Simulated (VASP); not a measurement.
# Ta3Sb (Pm-3n) in VASP: single point with r2SCAN

Aim: the single point of Ta3Sb with r2SCAN.

Everything below comes from runs of VASP 6.6.1. Logs are shortened: lines on timing, memory, paths and dates and some standing lists are left out, and cuts for length are marked.

**1. The cell of the first run**

It takes space group Pm-3n (No. 223, cubic). Conventional cell: a = 5.265 Å, b = 5.265 Å, c = 5.265 Å, α = 90.00°, β = 90.00°, γ = 90.00°. Within 3.5 Å of Ta (site symmetry -4m2) lie 10 Ta at 2.63 to 3.22 Å and 4 Sb at 2.94 Å. Within 3.9 Å of Sb (site symmetry m-3) lie 12 Ta at 2.94 Å.

**2. Single point, r2SCAN**

The input, POSCAR:

```
Ta3Sb
1.0
    5.2650000000      0.0000000000      0.0000000000
    0.0000000000      5.2650000000      0.0000000000
    0.0000000000      0.0000000000      5.2650000000
Ta Sb
6 2
Direct
    0.2500000000      0.0000000000      0.5000000000
    0.5000000000      0.7500000000      0.0000000000
    0.7500000000      0.0000000000      0.5000000000
    0.5000000000      0.2500000000      0.0000000000
    0.0000000000      0.5000000000      0.7500000000
    0.0000000000      0.5000000000      0.2500000000
    0.0000000000      0.0000000000      0.0000000000
    0.5000000000      0.5000000000      0.5000000000
```

The input, INCAR.step1:

```
SYSTEM = Ta3Sb
  ALGO = Normal
  EDIFF = 1E-5
  ENCUT = 550
  GGA = PE
  GGA_COMPAT = .False.
  ISMEAR = -1
  LASPH = .True.
  LCHARG = .False.
  LREAL = .False.
  LWAVE = .True.
  NBANDS = 48
  NELM = 120
  PREC = Accurate
  SIGMA = 0.15
```

The input, INCAR.step2:

```
SYSTEM = Ta3Sb
  ALGO = Normal
  EDIFF = 1E-6
  ENCUT = 550
  GGA_COMPAT = .False.
  ISIF = 2
  ISMEAR = -1
  ISTART = 1
  LASPH = .True.
  LCHARG = .False.
  LMIXTAU = .True.
  LREAL = .False.
  LWAVE = .False.
  METAGGA = R2SCAN
  NBANDS = 48
  NELM = 120
  PREC = Accurate
  SIGMA = 0.15
```

The input, KPOINTS:

```
k-points
0
Gamma
  5 5 5
  0 0 0
```

Potentials or basis: VASP PAW PBE potentials, release 64 (Ta_pv, Sb).

Run with:

```console
> cat potpaw_PBE.64/Ta_pv/POTCAR potpaw_PBE.64/Sb/POTCAR > POTCAR
> cp INCAR.step1 INCAR
> mpirun -np 1 vasp_std > vasp.out
> cp INCAR.step2 INCAR
> mpirun -np 1 vasp_std > vasp.out
```

OUTCAR:

```text
SYSTEM = Ta3Sb
   EDIFF = 1E-6
   ENCUT = 550
   ISIF = 2
   ISMEAR = -1
   ISTART = 1
   LASPH = .True.
   LREAL = .False.
   METAGGA = R2SCAN
   NELM = 120
   PREC = Accurate

 ion  position               nearest neighbor table
   1  0.250  0.000  0.500-   3 2.63   3 2.63   8 2.94   7 2.94   8 2.94   7 2.94   4 3.22   2 3.22
                             4 3.22   5 3.22   5 3.22   6 3.22   6 3.22   2 3.22
   2  0.500  0.750  0.000-   4 2.63   4 2.63   8 2.94   8 2.94   7 2.94   7 2.94   1 3.22   1 3.22
                             3 3.22   5 3.22   6 3.22   5 3.22   6 3.22   3 3.22
   3  0.750  0.000  0.500-   1 2.63   1 2.63   8 2.94   7 2.94   8 2.94   7 2.94   4 3.22   2 3.22
                             4 3.22   5 3.22   5 3.22   6 3.22   6 3.22   2 3.22
   4  0.500  0.250  0.000-   2 2.63   2 2.63   8 2.94   8 2.94   7 2.94   7 2.94   3 3.22   1 3.22
                             3 3.22   5 3.22   6 3.22   5 3.22   6 3.22   1 3.22
   5  0.000  0.500  0.750-   6 2.63   6 2.63   8 2.94   7 2.94   7 2.94   8 2.94   3 3.22   4 3.22
                             1 3.22   3 3.22   1 3.22   2 3.22   4 3.22   2 3.22
   6  0.000  0.500  0.250-   5 2.63   5 2.63   8 2.94   7 2.94   7 2.94   8 2.94   3 3.22   4 3.22
                             1 3.22   3 3.22   1 3.22   2 3.22   4 3.22   2 3.22
   7  0.000  0.000  0.000-   1 2.94   2 2.94   3 2.94   4 2.94   5 2.94   6 2.94   1 2.94   3 2.94
                             5 2.94   6 2.94   2 2.94   4 2.94
   8  0.500  0.500  0.500-   1 2.94   2 2.94   3 2.94   4 2.94   5 2.94   6 2.94   2 2.94   4 2.94
                             1 2.94   3 2.94   5 2.94   6 2.94

  LATTYP: Found a simple cubic cell.
 ALAT       =     5.2650000000

  Lattice vectors:

 A1 = (   5.2650000000,   0.0000000000,   0.0000000000)
 A2 = (   0.0000000000,   5.2650000000,   0.0000000000)
 A3 = (   0.0000000000,   0.0000000000,   5.2650000000)

Analysis of symmetry for initial positions (statically):
=====================================================================
 Subroutine PRICEL returns:
 Original cell was already a primitive cell.

 Routine SETGRP: Setting up the symmetry group for a
 simple cubic supercell.

 Subroutine GETGRP returns: Found 48 space group operations
 (whereof 24 operations were pure point group operations)
 out of a pool of 48 trial point group operations.

The static configuration has the point symmetry T_h .
 The point group associated with its full space group is O_h .

Analysis of symmetry for dynamics (positions and initial velocities):
=====================================================================
 Subroutine PRICEL returns:
 Original cell was already a primitive cell.

 Routine SETGRP: Setting up the symmetry group for a
 simple cubic supercell.

 Subroutine GETGRP returns: Found 48 space group operations
 (whereof 24 operations were pure point group operations)
 out of a pool of 48 trial point group operations.

The dynamic configuration has the point symmetry T_h .
 The point group associated with its full space group is O_h .

 Subroutine INISYM returns: Found 48 space group operations
 (whereof 24 operations are pure point group operations),
 and found     1 'primitive' translations

----------------------------------------------------------------------------------------

                                     Primitive cell

  volume of cell :     145.9470

  direct lattice vectors                    reciprocal lattice vectors
     5.265000000  0.000000000  0.000000000     0.189933523  0.000000000  0.000000000
     0.000000000  5.265000000  0.000000000     0.000000000  0.189933523  0.000000000
     0.000000000  0.000000000  5.265000000     0.000000000  0.000000000  0.189933523

  length of vectors
     5.265000000  5.265000000  5.265000000     0.189933523  0.189933523  0.189933523

  position of ions in fractional coordinates (direct lattice)
     0.250000000  0.000000000  0.500000000
     0.500000000  0.750000000  0.000000000
     0.750000000  0.000000000  0.500000000
     0.500000000  0.250000000  0.000000000
     0.000000000  0.500000000  0.750000000
     0.000000000  0.500000000  0.250000000
     0.000000000  0.000000000  0.000000000
     0.500000000  0.500000000  0.500000000

  ion indices of the primitive-cell ions
   primitive index   ion index
                 1           1
                 2           2
                 3           3
                 4           4
                 5           5
                 6           6
                 7           7
                 8           8

----------------------------------------------------------------------------------------

 KPOINTS: k-points

Automatic generation of k-mesh.
 Grid dimensions read from file:
 generate k-points for:    5    5    5

 Generating k-lattice:

  Cartesian coordinates                     Fractional coordinates (reciprocal lattice)
     0.037986705  0.000000000  0.000000000     0.200000000  0.000000000  0.000000000
     0.000000000  0.037986705  0.000000000     0.000000000  0.200000000  0.000000000
     0.000000000  0.000000000  0.037986705     0.000000000  0.000000000  0.200000000

  Length of vectors
     0.037986705  0.037986705  0.037986705

  Shift w.r.t. Gamma in fractional coordinates (k-lattice)
     0.000000000  0.000000000  0.000000000

 Subroutine IBZKPT returns following result:
 ===========================================

 Found     10 irreducible k-points:

 Following reciprocal coordinates:
            Coordinates               Weight
  0.000000  0.000000  0.000000      1.000000
  0.200000  0.000000  0.000000      6.000000
  0.400000  0.000000  0.000000      6.000000
  0.200000  0.200000  0.000000     12.000000
  0.400000  0.200000  0.000000     24.000000
  0.400000  0.400000  0.000000     12.000000
  0.200000  0.200000  0.200000      8.000000
  0.400000  0.200000  0.200000     24.000000
  0.400000  0.400000  0.200000     24.000000
  0.400000  0.400000  0.400000      8.000000
   k-points           NKPTS =     10   k-points in BZ     NKDIM =     10   number of bands    NBANDS=     48
   number of dos      NEDOS =    301   number of ions     NIONS =      8
   total plane-waves  NPLWV =  64000
   dimension x,y,z NGX =    40 NGY =   40 NGZ =   40
   dimension x,y,z NGXF=    80 NGYF=   80 NGZF=   80
   ions per type =               6   2
   NGX,Y,Z   is equivalent  to a cutoff of  12.63, 12.63, 12.63 a.u.
   NGXF,Y,Z  is equivalent  to a cutoff of  25.26, 25.26, 25.26 a.u.
 SYSTEM =  Ta3Sb
   PREC   = accura    normal or accurate (medium, high low for compatibility)
   ISTART =      1    job   : 0-new  1-cont  2-samecut
   ICHARG =      0    charge: 1-file 2-atom 10-const
   ISPIN  =      1    spin polarized calculation?
   LNONCOLLINEAR =      F non collinear calculations
   LSORBIT =      F    spin-orbit coupling
   LASPH  =      T    aspherical Exc in radial PAW
   ENCUT  =  550.0 eV  40.42 Ry    6.36 a.u.  10.07 10.07 10.07*2*pi/ulx,y,z
   NELM   =    120;   NELMIN=  2; NELMDL=  0     # of ELM steps
   EDIFF  = 0.1E-05   stopping-criterion for ELM
   LREAL  =      F    real-space projection
   EDIFFG = 0.1E-04   stopping-criterion for IOM
   NSW    =      0    number of steps for IOM
   IBRION =     -1    ionic relax: 0-MD 1-quasi-New 2-CG
   NFREE  =      0    steps in history (QN), initial steepest desc. (CG)
   ISIF   =      2    stress and relaxation
   ISYM   =      2    0-nonsym 1-usesym 2-fastsym
   POTIM  = 0.5000    time-step for ionic-motion
   TEBEG  =    0.0;   TEEND  =   0.0 temperature during run
   PSTRESS=    0.0 pullay stress
   NELECT =      76.0000    total number of electrons
   NUPDOWN=      -1.0000    fix difference up-down
   EMIN   =  10.00;   EMAX   =-10.00  energy-range for DOS
   EFERMI =   0.00;   METHOD = LEGACY
   ISMEAR =    -1;   SIGMA  =   0.15  broadening in eV -4-tet -1-fermi 0-gaus
   EFERMI_NEDOS =   21; number of points for ismear=-14 and -15
   IALGO  =     38    algorithm
   IMIX   =      4    mixing-type and parameters
     AMIX     =   0.40;   BMIX     =  1.00
     AMIX_MAG =   1.60;   BMIX_MAG =  1.00
  volume/ion in A,a.u.               =      18.24       123.11
  Fermi-wavevector in a.u.,A,eV,Ry     =   1.317087  2.488933 23.602258  1.734717
  Thomas-Fermi vector in A             =   2.447153
   LORBIT       =      0    0 simple, 1 ext, 2 COOP (PROOUT), +10 PAW based schemes
   METAGGA = R2SCAN    functional components
   LHFCALC =     F    Hartree Fock is set to
   AEXX    =    0.0000 exact exchange contribution
   IVDW    =     0    specifies the selected vdW correction
   LEPSILON=     F    determine dielectric tensor
   LRPA    =     F    only Hartree local field effects (RPA)
 non-spin polarized calculation
  energy-cutoff  :      550.00
  volume of cell :      145.95
 maximum number of plane-waves:      4337
   NGX = 21   NGY = 21   NGZ = 21

 number of electron      75.9999988 magnetization

 Free energy of the ion-electron system (eV)
  ---------------------------------------------------
  ext. energy  EPLUGINS =         0.00000000
  ---------------------------------------------------
  free energy    TOTEN  =      -344.22362554 eV

  energy without entropy =     -343.96628010  energy(sigma->0) =     -344.09495282

 E-fermi :   7.8674     XC(G=0): -13.4436

 val. band max:        7.8490237904   @ k =   0.4000   0.4000   0.0000
 cond. band min:       8.0311461283   @ k =   0.4000   0.4000   0.2000
 fundamental gap:      0.1821223379
 Fermi energy:         7.8674349712

 k-point     1 :       0.0000    0.0000    0.0000
  band No.  band energies     occupation
      1     -28.3655      2.00000
      2     -28.3655      2.00000
      3     -28.2314      2.00000
      4     -27.7863      2.00000
      5     -27.7863      2.00000
      6     -27.7863      2.00000
[... 40 lines left out ...]
     47      12.3739      0.00000
     48      12.3740      0.00000
[... 457 lines left out ...]
     47      11.0890      0.00000
     48      11.2642      0.00000

------------------------ aborting loop because EDIFF is reached ----------------------------------------

  FORCE on cell =-STRESS in cart. coord.  units (eV):
  Direction    XX          YY          ZZ          XY          YZ          ZX
  --------------------------------------------------------------------------------------
  -------------------------------------------------------------------------------------
  Total        1.3115773      1.3115773      1.3115773     -0.0000000     -0.0000000      0.0000000
  in kB       14.3982374     14.3982374     14.3982374     -0.0000000     -0.0000000      0.0000000
  external PRESSURE =      14.3982374 kB  Pullay stress =       0.0000000 kB

 VOLUME and BASIS-vectors are now :
 -----------------------------------------------------------------------------
  energy-cutoff  :      550.00
  volume of cell :      145.95
      direct lattice vectors                 reciprocal lattice vectors
     5.265000000  0.000000000  0.000000000     0.189933523  0.000000000  0.000000000
     0.000000000  5.265000000  0.000000000     0.000000000  0.189933523  0.000000000
     0.000000000  0.000000000  5.265000000     0.000000000  0.000000000  0.189933523

 POSITION                                       TOTAL-FORCE (eV/Angst)
 -----------------------------------------------------------------------------------
      1.31625      0.00000      2.63250        -0.000000     -0.000000      0.000000
      2.63250      3.94875      0.00000         0.000000      0.000000      0.000000
      3.94875      0.00000      2.63250         0.000000      0.000000     -0.000000
      2.63250      1.31625      0.00000        -0.000000      0.000000     -0.000000
      0.00000      2.63250      3.94875         0.000000     -0.000000      0.000000
      0.00000      2.63250      1.31625        -0.000000     -0.000000      0.000000
      0.00000      0.00000      0.00000        -0.000000      0.000000      0.000000
      2.63250      2.63250      2.63250        -0.000000      0.000000      0.000000
 -----------------------------------------------------------------------------------
    total drift:                               -0.000000     -0.000000      0.000000

  FREE ENERGIE OF THE ION-ELECTRON SYSTEM (eV)
  ---------------------------------------------------
  free  energy   TOTEN  =      -344.2236255379 eV

  energy  without entropy=     -343.9662801013  energy(sigma->0) =     -344.09495282
```

Run time: 5.1 min. Hardware: 1 thread of Intel Xeon 8481C, shared host; peak memory 0.28 GiB.

Results:

```
Free energy            : -344.2236 eV
Pressure               : 1.4 GPa
Band gap on the k mesh : zero (bands 38 and 39 overlap by 0.03 eV)
```

Levels at points of the mesh, in eV from the Fermi level:
```
           k point  band 36  band 37  band 38  band 39  band 40  band 41
(0.00, 0.00, 0.00)    -1.25    -0.39    -0.39     0.26     2.88     2.88
```

Caveat: the PAW data sets were made with another functional, which shifts forces and pressure a little; spin-orbit coupling is left out, which moves the levels of the heavy elements.

The gap in the log of VASP goes by the Fermi energy; the results here count the filled bands.